How closely can a calculation place the two Raman lines by which tin monoxide is recognised, and with which functional should one start? SnO (romarchite) is a stack of tetragonal layers faced on both sides by tin atoms with lone pairs. In both vibrations practically only tin moves. In Eg the two tin planes of a layer slide against each other, and in A1g they move apart and together along c. The frequencies therefore test the Sn–O bonds within a layer as well as the contact between layers.

An experienced practitioner would go straight to r2SCAN. LDA tends to shorten bonds and press layers together. PBE tends to lengthen bonds and needs an added dispersion term to hold the stack. r2SCAN usually describes bonds better and contains part of the attraction between layers, though not its long-range tail. It also tends to open gaps a little. That matters here, because SnO has a small indirect gap which narrows as the layers approach, and a cell that turns metallic needs a much denser mesh. A hybrid would widen the gap further, at many times the cost and with no sure gain in frequencies. For four atoms, r2SCAN phonons fit on two processor cores. LDA is run beside it only to see how much the choice matters.

The measured lines come from "Room Temperature Sensing of Volatile Organic Compounds Using Hybrid Layered SnO Mesoflowers and Laser-Induced Graphitic Carbon Devices" (2024, doi:10.1021/acssuschemeng.4c04488).

| quantity, as the paper describes it | measured | unit | conditions | method | source |
| --- | --- | --- | --- | --- | --- |
| Raman mode: Eg | 112 | cm⁻¹ | – | Raman spectroscopy, 532 nm | this paper |
| Raman mode: A1g | 209 | cm⁻¹ | – | Raman spectroscopy, 532 nm | this paper |

The sample is a deposit of flower-shaped particles on porous carbon. X-ray diffraction identifies romarchite, neither diffraction nor Raman shows SnO₂, and the carbon lines lie far above both modes, so the assignment is secure. Spectra were taken at several places on the sensor, but the paper gives one position per line, with no spread, error, wavenumber calibration or sample temperature, so very small misses should not be ranked. Crystallite size is less clear. The paper derives about 1.1 nm from the width of the (101) diffraction peak, a direction oblique to the layers, and reads its petals of about 100 nm as aggregates of such grains, yet finds its Raman area ratios in reasonable agreement with those cited for bulk SnO and 12-layer films. Very small crystallites could shift the lines, by an amount unknown here. The paper's own calculations (PBE, surface slabs) concern adsorption and give no frequencies.

The r2SCAN run, made with VASP, first relaxes cell and atoms (`ISIF = 3`), then displaces the atoms by 0.015 Å in both directions (`IBRION = 6`, `NFREE = 2`, `POTIM`). The tight `EDIFF` keeps noise out of the small force differences.

The input:

```
=== INCAR.step1 ===
PREC = Accurate
ENCUT = 600
EDIFF = 1E-8
ISMEAR = 0
SIGMA = 0.03
LREAL = F
LASPH = T
NELM = 80
ALGO = Normal
ISIF = 3
LWAVE = F
LCHARG = F
METAGGA = R2SCAN
LMIXTAU = T
KPAR = 2
IBRION = 2
NSW = 40
EDIFFG = -0.002
=== INCAR.step2 ===
PREC = Accurate
ENCUT = 600
EDIFF = 1E-8
ISMEAR = 0
SIGMA = 0.03
LREAL = F
LASPH = T
NELM = 80
ALGO = Normal
ISIF = 2
LWAVE = F
LCHARG = F
METAGGA = R2SCAN
LMIXTAU = T
KPAR = 2
IBRION = 6
NFREE = 2
POTIM = 0.015
NSW = 1
=== KPOINTS ===
regular mesh
0
Gamma
  8 8 6
=== POSCAR at the start ===
SnO
1.0
    3.8125868811      0.0000000000      0.0000000000
    0.0000000000      3.8125868811      0.0000000000
    0.0000000000      0.0000000000      4.9000254146
  Sn              O
     2     2
Direct
     0.5000000000000000    0.0000000000000000    0.2350104960808679
     0.0000000000000000    0.5000000000000000    0.7649895039191321
     0.0000000000000000    0.0000000000000000    0.0000000000000000
     0.5000000000000000    0.5000000000000000    0.0000000000000000
=== PAW datasets ===
Sn_d O (PBE set)
[the cell comes from an earlier relaxation]
```

Command:

```
cp INCAR.step1 INCAR
mpirun -np 2 vasp_std > vasp.out
cp CONTCAR POSCAR
cp INCAR.step2 INCAR
mpirun -np 2 vasp_std > vasp.out
```

What it prints ([...] marks what is left out):

```
--- OSZICAR ---
[last line of the first step]
   1 F= -.66913309E+02 E0= -.66913309E+02  d E =-.669133E+02
--- OUTCAR ---
 The point group associated with its full space group is D_4h.
 Subroutine INISYM returns: Found 16 space group operations
 Found     60 irreducible k-points:
[...]
   1 f  =   14.066702 THz    88.383692 2PiTHz  469.214657 cm-1    58.175177 meV
   2 f  =   14.066702 THz    88.383692 2PiTHz  469.214657 cm-1    58.175177 meV
   3 f  =   11.539699 THz    72.506069 2PiTHz  384.922933 cm-1    47.724340 meV
   4 f  =   10.565916 THz    66.387611 2PiTHz  352.441036 cm-1    43.697100 meV
   5 f  =    7.901947 THz    49.649400 2PiTHz  263.580596 cm-1    32.679814 meV
   6 f  =    7.901947 THz    49.649400 2PiTHz  263.580596 cm-1    32.679814 meV
   7 f  =    6.463295 THz    40.610081 2PiTHz  215.592318 cm-1    26.730029 meV
   8 f  =    3.445593 THz    21.649302 2PiTHz  114.932624 cm-1    14.249823 meV
   9 f  =    3.445593 THz    21.649302 2PiTHz  114.932624 cm-1    14.249823 meV
  10 f/i=    0.007811 THz     0.049080 2PiTHz    0.260556 cm-1     0.032305 meV
  11 f/i=    0.007811 THz     0.049080 2PiTHz    0.260556 cm-1     0.032305 meV
  12 f/i=    0.019905 THz     0.125067 2PiTHz    0.663960 cm-1     0.082321 meV
```

Time: 35 min of wall time (69 min of CPU time) on 2 MPI ranks of AMD EPYC 9R14 (Zen 4), shared host; peak memory 0.5 GiB.

The first step stops after one ionic step, since the starting cell was already relaxed. Eg is the degenerate pair in lines 8 and 9 of the frequency list, and A1g is line 7; the labels come from the eigenvectors. The last three lines are rigid translations, which should be zero and lie within 1 cm⁻¹ of it.

| quantity | unit | measured | r2SCAN: value, miss | LDA: value, miss |
| --- | --- | --- | --- | --- |
| Eg Raman mode, lower | cm⁻¹ | 112 | 114.9, +2.9 (+2.6 %) | 119.6, +7.6 (+6.8 %) |
| A1g Raman mode | cm⁻¹ | 209 | 215.6, +6.6 (+3.2 %) | 215.3, +6.3 (+3.0 %) |
| CPU time of the runs behind the values | min |  | 69 (EPYC 9R14) | 25 (Xeon 8259CL) |

LDA misses Eg clearly, while on A1g it cannot be told from r2SCAN. Its cell came out metallic on a mesh and smearing chosen for a semiconductor, so part of the Eg miss may belong to the mesh, and part to the cell itself, which is 5.9 % too small in volume. The same weakness spoiled its dielectric run: with no gap left between filled and empty bands on its mesh, the resulting constant, near 9, was discarded along with the Born charges. The Raman modes lose nothing by this, as they carry no dipole.

All these frequencies are harmonic, for static nuclei and without spin–orbit coupling. Anharmonicity typically lowers optical modes by roughly 1 to 3 % at room temperature (recalled), so a sound harmonic value should lie somewhat above the measured line. The r2SCAN value for Eg does so by a fitting amount, and that for A1g by slightly more. This is not yet a success, because the r2SCAN cell is 1.9 % larger in volume than the median of three deposited crystal structures, mostly through a c axis of 4.900 Å against 4.838 Å. Closing that excess would normally stiffen the modes and widen both misses.

Two levels with dispersion built in or added were also run.

| quantity | unit | measured | PBE+D3(BJ): value, miss | rev-vdW-DF2: value, miss |
| --- | --- | --- | --- | --- |
| Eg Raman mode, lower | cm⁻¹ | 112 | 111.5, −0.5 (−0.5 %) | 111.2, −0.8 (−0.7 %) |
| A1g Raman mode | cm⁻¹ | 209 | 205.1, −3.9 (−1.9 %) | 205.5, −3.5 (−1.7 %) |
| CPU time of the runs behind the values | min |  | 26 (Xeon 8375C) | 21 (Xeon 6975P) |

Both come nearer to the measured lines than r2SCAN, on both modes. On A1g the lead is fragile: a line less than 2 cm⁻¹ higher would put r2SCAN ahead of both, and bulk SnO, as recalled, shows this line slightly above 209 cm⁻¹. The gain in the size of the misses is no larger than the anharmonic allowance, so it establishes no firm order among the three, but neither does it show that choosing r2SCAN paid. r2SCAN also cost the most, 69 CPU minutes against 21 to 26 for the other levels; the processors differ, so the ratio is only rough.

The near hits have weak points of their own. PBE+D3(BJ) also counts as metallic on this mesh, though a run on a denser mesh, in the slightly taller cell (c = 4.736 Å) that the phonon run settled on, leaves it a gap of 0.07 eV, and rev-vdW-DF2, which carries no such warning, gives almost the same frequencies. Both place both modes below the measured lines, Eg by less than 1 cm⁻¹ and A1g by more, where a harmonic value would not normally be. For rev-vdW-DF2 the cell may be to blame, as its volume is 2.5 % too large. That cannot be the whole reason, since the r2SCAN cell is nearly as oversized and its modes lie above the lines. The PBE+D3(BJ) volume is only 0.5 % too small, but that hides an a axis that is too long and a c axis that is too short. Phonons with plain PBE, which would have isolated the effect of the dispersion term, did not finish in time.

The relaxed structures suggest where the differences arise. The layer repeat does not order the frequencies: LDA has the shortest and r2SCAN the longest, yet their A1g values agree. The Sn–O distance does better. It is 2.207 Å in LDA, 2.227 Å in r2SCAN, 2.243 Å in PBE+D3(BJ) and 2.245 Å in rev-vdW-DF2, and Eg falls in just that order. A1g splits the same way, high for the two shorter bonds and low for the two longer ones. The deposited structure has 2.22 Å, so the two nearest levels may owe some of their closeness to bonds that are slightly too long and too soft, which would imitate the missing anharmonicity. Four functionals cannot prove this; r2SCAN and rev-vdW-DF2 phonons at the measured cell would test it.

The setting varied here is the functional, in this run the line `METAGGA = R2SCAN`. Exchanging it for either dispersion-corrected level moves A1g by about 10 cm⁻¹, more than r2SCAN's whole miss. The line has to stand in both input files, so that the atoms are displaced from the minimum of the same functional that supplies the forces.
